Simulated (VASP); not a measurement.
# Co3Ir (Pm-3m) in VASP: notebook

Runs on Co3Ir. Level: r2SCAN. Tasks: single point.

Program: VASP 6.6.1. These are calculated values, not measurements. Logs are shortened: lines on timing, memory, paths and dates and some standing lists are left out, and cuts for length are marked.

## Step 1: The cell of the first run

It takes space group Pm-3m (No. 221, cubic). Conventional cell: a = 3.583 Å, b = 3.583 Å, c = 3.583 Å, α = 90.00°, β = 90.00°, γ = 90.00°. Co (site symmetry 4/mmm) has 8 Co at 2.53 Å and 4 Ir at 2.53 Å within 3.3 Å. Within 3.3 Å of Ir (site symmetry m-3m) lie 12 Co at 2.53 Å.

## Step 2: Single point, r2SCAN, collinear spin, ferromagnetic start

The input, POSCAR:

```
Co3Ir
1.0
    3.5825610000      0.0000000000      0.0000000000
    0.0000000000      3.5825610000      0.0000000000
    0.0000000000      0.0000000000      3.5825610000
Co Ir
3 1
Direct
    0.0000000000      0.5000000000      0.5000000000
    0.5000000000      0.0000000000      0.5000000000
    0.5000000000      0.5000000000      0.0000000000
    0.0000000000      0.0000000000      0.0000000000
```

The input, INCAR.step1:

```
SYSTEM = Co3Ir
PREC = Accurate ; ENCUT = 660
ISMEAR = 0 ; SIGMA = 0.1
LREAL = .FALSE. ; LASPH = .TRUE.
NELM = 200 ; ISPIN = 2
MAGMOM = 3 3 3 0 ; LMAXMIX = 4
NBANDS = 30 ; GGA = PE
ALGO = Normal ; EDIFF = 1E-5
LWAVE = .TRUE. ; LCHARG = .FALSE.
GGA_COMPAT = .FALSE.
```

The input, INCAR.step2:

```
SYSTEM = Co3Ir
PREC = Accurate ; ENCUT = 660
EDIFF = 1E-6 ; ISMEAR = 0
SIGMA = 0.1 ; LREAL = .FALSE.
LASPH = .TRUE. ; NELM = 200
ALGO = Normal ; ISIF = 2
LWAVE = .FALSE. ; LCHARG = .FALSE.
ISPIN = 2 ; MAGMOM = 3 3 3 0
LORBIT = 11 ; LMAXMIX = 4
METAGGA = R2SCAN ; LMIXTAU = .TRUE.
NBANDS = 30 ; ISTART = 1
GGA_COMPAT = .FALSE.
```

The input, KPOINTS:

```
regular mesh
0
G
  6 6 6
  0 0 0
```

Potentials or basis: VASP PAW PBE potentials, release 64 (Co, Ir).

Command:

```bash
$ cat potpaw_PBE.64/Co/POTCAR potpaw_PBE.64/Ir/POTCAR > POTCAR
$ cp INCAR.step1 INCAR
$ mpirun -np 1 vasp_std > vasp.out
$ cp INCAR.step2 INCAR
$ mpirun -np 1 vasp_std > vasp.out
```

OUTCAR:

```text
SYSTEM = Co3Ir
   PREC = Accurate
   ENCUT = 660
   EDIFF = 1E-6
   ISMEAR = 0
   LREAL = .FALSE.
   LASPH = .TRUE.
   NELM = 200
   ISIF = 2
   ISPIN = 2
   LORBIT = 11
   METAGGA = R2SCAN
   ISTART = 1

 ion  position               nearest neighbor table
   1  0.000  0.500  0.500-   2 2.53   3 2.53   4 2.53   3 2.53   4 2.53   2 2.53   4 2.53   4 2.53
                             2 2.53   3 2.53   3 2.53   2 2.53
   2  0.500  0.000  0.500-   1 2.53   3 2.53   4 2.53   3 2.53   4 2.53   1 2.53   3 2.53   3 2.53
                             1 2.53   4 2.53   4 2.53   1 2.53
   3  0.500  0.500  0.000-   1 2.53   2 2.53   4 2.53   1 2.53   2 2.53   2 2.53   4 2.53   2 2.53
                             1 2.53   4 2.53   1 2.53   4 2.53
   4  0.000  0.000  0.000-   1 2.53   2 2.53   3 2.53   1 2.53   2 2.53   1 2.53   3 2.53   1 2.53
                             2 2.53   3 2.53   2 2.53   3 2.53

  LATTYP: Found a simple cubic cell.
 ALAT       =     3.5825610000

  Lattice vectors:

 A1 = (   3.5825610000,   0.0000000000,   0.0000000000)
 A2 = (   0.0000000000,   3.5825610000,   0.0000000000)
 A3 = (   0.0000000000,   0.0000000000,   3.5825610000)

Analysis of symmetry for initial positions (statically):
=====================================================================
 Subroutine PRICEL returns:
 Original cell was already a primitive cell.

 Routine SETGRP: Setting up the symmetry group for a
 simple cubic supercell.

 Subroutine GETGRP returns: Found 48 space group operations
 (whereof 48 operations were pure point group operations)
 out of a pool of 48 trial point group operations.

The static configuration has the point symmetry O_h .

Analysis of symmetry for dynamics (positions and initial velocities):
=====================================================================
 Subroutine PRICEL returns:
 Original cell was already a primitive cell.

 Routine SETGRP: Setting up the symmetry group for a
 simple cubic supercell.

 Subroutine GETGRP returns: Found 48 space group operations
 (whereof 48 operations were pure point group operations)
 out of a pool of 48 trial point group operations.

The dynamic configuration has the point symmetry O_h .

Analysis of structural, dynamic, and magnetic symmetry:
=====================================================================
 Subroutine PRICEL returns:
 Original cell was already a primitive cell.

 Routine SETGRP: Setting up the symmetry group for a
 simple cubic supercell.

 Subroutine GETGRP returns: Found 48 space group operations
 (whereof 48 operations were pure point group operations)
 out of a pool of 48 trial point group operations.

The overall configuration has the point symmetry O_h .

 Subroutine INISYM returns: Found 48 space group operations
 (whereof 48 operations are pure point group operations),
 and found     1 'primitive' translations

----------------------------------------------------------------------------------------

                                     Primitive cell

  volume of cell :      45.9813

  direct lattice vectors                    reciprocal lattice vectors
     3.582561000  0.000000000  0.000000000     0.279129930  0.000000000  0.000000000
     0.000000000  3.582561000  0.000000000     0.000000000  0.279129930  0.000000000
     0.000000000  0.000000000  3.582561000     0.000000000  0.000000000  0.279129930

  length of vectors
     3.582561000  3.582561000  3.582561000     0.279129930  0.279129930  0.279129930

  position of ions in fractional coordinates (direct lattice)
     0.000000000  0.500000000  0.500000000
     0.500000000  0.000000000  0.500000000
     0.500000000  0.500000000  0.000000000
     0.000000000  0.000000000  0.000000000

  ion indices of the primitive-cell ions
   primitive index   ion index
                 1           1
                 2           2
                 3           3
                 4           4

----------------------------------------------------------------------------------------

 KPOINTS: regular mesh

Automatic generation of k-mesh.
 Grid dimensions read from file:
 generate k-points for:    6    6    6

 Generating k-lattice:

  Cartesian coordinates                     Fractional coordinates (reciprocal lattice)
     0.046521655  0.000000000  0.000000000     0.166666667  0.000000000  0.000000000
     0.000000000  0.046521655  0.000000000     0.000000000  0.166666667  0.000000000
     0.000000000  0.000000000  0.046521655     0.000000000  0.000000000  0.166666667

  Length of vectors
     0.046521655  0.046521655  0.046521655

  Shift w.r.t. Gamma in fractional coordinates (k-lattice)
     0.000000000  0.000000000  0.000000000

 Subroutine IBZKPT returns following result:
 ===========================================

 Found     20 irreducible k-points:

 Following reciprocal coordinates:
            Coordinates               Weight
  0.000000  0.000000  0.000000      1.000000
  0.166667  0.000000  0.000000      6.000000
  0.333333  0.000000  0.000000      6.000000
  0.500000  0.000000  0.000000      3.000000
  0.166667  0.166667  0.000000     12.000000
  0.333333  0.166667  0.000000     24.000000
[... 12 lines left out ...]
  0.500000  0.500000  0.333333      6.000000
  0.500000  0.500000  0.500000      1.000000
   k-points           NKPTS =     20   k-points in BZ     NKDIM =     20   number of bands    NBANDS=     30
   number of dos      NEDOS =    301   number of ions     NIONS =      4
   total plane-waves  NPLWV =  27000
   dimension x,y,z NGX =    30 NGY =   30 NGZ =   30
   dimension x,y,z NGXF=    60 NGYF=   60 NGZF=   60
   ions per type =               3   1
   NGX,Y,Z   is equivalent  to a cutoff of  13.92, 13.92, 13.92 a.u.
   NGXF,Y,Z  is equivalent  to a cutoff of  27.84, 27.84, 27.84 a.u.
 SYSTEM =  Co3Ir
   PREC   = accura    normal or accurate (medium, high low for compatibility)
   ISTART =      1    job   : 0-new  1-cont  2-samecut
   ICHARG =      0    charge: 1-file 2-atom 10-const
   ISPIN  =      2    spin polarized calculation?
   LNONCOLLINEAR =      F non collinear calculations
   LSORBIT =      F    spin-orbit coupling
   LASPH  =      T    aspherical Exc in radial PAW
   ENCUT  =  660.0 eV  48.51 Ry    6.96 a.u.   7.50  7.50  7.50*2*pi/ulx,y,z
   NELM   =    200;   NELMIN=  2; NELMDL=  0     # of ELM steps
   EDIFF  = 0.1E-05   stopping-criterion for ELM
   LREAL  =      F    real-space projection
   EDIFFG = 0.1E-04   stopping-criterion for IOM
   NSW    =      0    number of steps for IOM
   IBRION =     -1    ionic relax: 0-MD 1-quasi-New 2-CG
   NFREE  =      0    steps in history (QN), initial steepest desc. (CG)
   ISIF   =      2    stress and relaxation
   ISYM   =      2    0-nonsym 1-usesym 2-fastsym
   POTIM  = 0.5000    time-step for ionic-motion
   TEBEG  =    0.0;   TEEND  =   0.0 temperature during run
   PSTRESS=    0.0 pullay stress
   NELECT =      36.0000    total number of electrons
   NUPDOWN=      -1.0000    fix difference up-down
   EMIN   =  10.00;   EMAX   =-10.00  energy-range for DOS
   EFERMI =   0.00;   METHOD = LEGACY
   ISMEAR =     0;   SIGMA  =   0.10  broadening in eV -4-tet -1-fermi 0-gaus
   EFERMI_NEDOS =   21; number of points for ismear=-14 and -15
   IALGO  =     38    algorithm
   IMIX   =      4    mixing-type and parameters
     AMIX     =   0.40;   BMIX     =  1.00
     AMIX_MAG =   1.60;   BMIX_MAG =  1.00
  volume/ion in A,a.u.               =      11.50        77.57
  Fermi-wavevector in a.u.,A,eV,Ry     =   1.508859  2.851331 30.975790  2.276656
  Thomas-Fermi vector in A             =   2.619258
   LORBIT       =     11    0 simple, 1 ext, 2 COOP (PROOUT), +10 PAW based schemes
   METAGGA = R2SCAN    functional components
   LHFCALC =     F    Hartree Fock is set to
   AEXX    =    0.0000 exact exchange contribution
   IVDW    =     0    specifies the selected vdW correction
   LEPSILON=     F    determine dielectric tensor
   LRPA    =     F    only Hartree local field effects (RPA)
 spin polarized calculation
 Gauss-broadening in eV      SIGMA  =   0.10
  energy-cutoff  :      660.00
  volume of cell :       45.98
 maximum number of plane-waves:      1800
   NGX = 15   NGY = 15   NGZ = 15

 number of electron      35.9999997 magnetization       6.8507794

 Free energy of the ion-electron system (eV)
  ---------------------------------------------------
  ext. energy  EPLUGINS =         0.00000000
  ---------------------------------------------------
  free energy    TOTEN  =       -91.97210740 eV

  energy without entropy =      -91.96130281  energy(sigma->0) =      -91.96670510

 E-fermi :  10.5629     XC(G=0): -14.9586

 val. band max:       10.5595227571   @ k =   0.3333   0.3333   0.0000
 cond. band min:      10.5682097083   @ k =   0.5000   0.5000   0.1667
 fundamental gap:      0.0086869513
 Fermi energy:        10.5628971346

 spin component 1

 k-point     1 :       0.0000    0.0000    0.0000
  band No.  band energies     occupation
      1       0.2784      1.00000
      2       3.2600      1.00000
      3       3.2600      1.00000
      4       4.3801      1.00000
      5       4.4472      1.00000
      6       4.4472      1.00000
[... 649 lines left out ...]
     29      30.2587      0.00000
     30      30.2587      0.00000
 Fermi energy:        10.5628971346

 spin component 2

 k-point     1 :       0.0000    0.0000    0.0000
  band No.  band energies     occupation
      1       0.0530      1.00000
      2       4.5813      1.00000
      3       4.5813      1.00000
      4       5.6233      1.00000
      5       5.6234      1.00000
      6       5.6234      1.00000
[... 649 lines left out ...]
     29      30.1385      0.00000
     30      30.1385      0.00000

------------------------ aborting loop because EDIFF is reached ----------------------------------------

  FORCE on cell =-STRESS in cart. coord.  units (eV):
  Direction    XX          YY          ZZ          XY          YZ          ZX
  --------------------------------------------------------------------------------------
  -------------------------------------------------------------------------------------
  Total        3.5545063      3.5545063      3.5545063      0.0000000      0.0000000     -0.0000000
  in kB      123.8537290    123.8537290    123.8537290      0.0000000      0.0000000     -0.0000000
  external PRESSURE =     123.8537290 kB  Pullay stress =       0.0000000 kB

 VOLUME and BASIS-vectors are now :
 -----------------------------------------------------------------------------
  energy-cutoff  :      660.00
  volume of cell :       45.98
      direct lattice vectors                 reciprocal lattice vectors
     3.582561000  0.000000000  0.000000000     0.279129930  0.000000000  0.000000000
     0.000000000  3.582561000  0.000000000     0.000000000  0.279129930  0.000000000
     0.000000000  0.000000000  3.582561000     0.000000000  0.000000000  0.279129930

 POSITION                                       TOTAL-FORCE (eV/Angst)
 -----------------------------------------------------------------------------------
      0.00000      1.79128      1.79128         0.000000      0.000000      0.000000
      1.79128      0.00000      1.79128         0.000000      0.000000      0.000000
      1.79128      1.79128      0.00000         0.000000      0.000000      0.000000
      0.00000      0.00000      0.00000         0.000000      0.000000      0.000000
 -----------------------------------------------------------------------------------
    total drift:                                0.000000      0.000000     -0.000000

  FREE ENERGIE OF THE ION-ELECTRON SYSTEM (eV)
  ---------------------------------------------------
  free  energy   TOTEN  =       -91.9721073990 eV

  energy  without entropy=      -91.9613028087  energy(sigma->0) =      -91.96670510

 total charge

# of ion       s       p       d       tot
------------------------------------------
    1        0.506   0.598   7.199   8.302
    2        0.506   0.598   7.199   8.302
    3        0.506   0.598   7.199   8.302
    4        0.748   0.742   7.110   8.600
--------------------------------------------------
tot          2.266   2.534  28.706  33.507

 magnetization (x)

# of ion       s       p       d       tot
------------------------------------------
    1        0.008  -0.029   2.067   2.046
    2        0.008  -0.029   2.067   2.046
    3        0.008  -0.029   2.067   2.046
    4       -0.004  -0.062   0.918   0.851
--------------------------------------------------
tot          0.018  -0.148   7.118   6.988
```

Run time: 13 min. Hardware: 1 thread of Intel Xeon 8259CL, shared host; peak memory 0.24 GiB.

What came out:

```
Free energy                                           : -91.9721 eV
Pressure                                              : 12.4 GPa
Net moment                                            : 6.85 μB per cell
Site moments                                          : Co +2.05; Ir +0.85 μB
Valence electrons inside the program's atomic spheres : Co 8.30; Ir 8.60
```

Levels at points of the mesh, in eV from the Fermi level:
Spin up:
```tsv
k point	band 18	band 19	band 20	band 21	band 22	band 23	band 24	band 25
(0.00, 0.00, 0.00)	-1.03	0.21	0.21	0.21	2.25	2.25	2.25	8.68
(0.50, 0.00, 0.00)	-2.25	-1.75	-1.72	-1.64	0.13	7.88	7.88	9.15
(0.50, 0.50, 0.00)	-2.05	-1.82	-1.82	0.06	0.06	1.33	2.59	10.69
(0.50, 0.50, 0.50)	-0.93	-0.85	-0.48	-0.48	-0.48	-0.44	-0.44	4.98
```
Spin down:
| k point | band 11 | band 12 | band 13 | band 14 | band 15 | band 16 | band 17 | band 18 | band 19 | band 20 |
| --- | --- | --- | --- | --- | --- | --- | --- | --- | --- | --- |
| (0.00, 0.00, 0.00) | 0.77 | 0.77 | 0.98 | 0.98 | 0.98 | 1.70 | 1.93 | 1.93 | 1.93 | 2.05 |
| (0.50, 0.00, 0.00) | -1.29 | -0.54 | -0.54 | -0.41 | -0.41 | -0.31 | 0.46 | 0.49 | 0.98 | 1.18 |
| (0.50, 0.50, 0.00) | -1.63 | -1.63 | -1.01 | -0.43 | -0.14 | 0.04 | 0.04 | 0.11 | 0.11 | 0.17 |
| (0.50, 0.50, 0.50) | -1.09 | -1.09 | -1.09 | -0.67 | -0.67 | -0.67 | 1.23 | 1.23 | 1.23 | 1.39 |

Caveat: the cell stands under pressure; the PAW data sets were made with another functional, which shifts forces and pressure a little; spin-orbit coupling is left out, which moves the levels of the heavy elements.

[end of part 1 of 2]
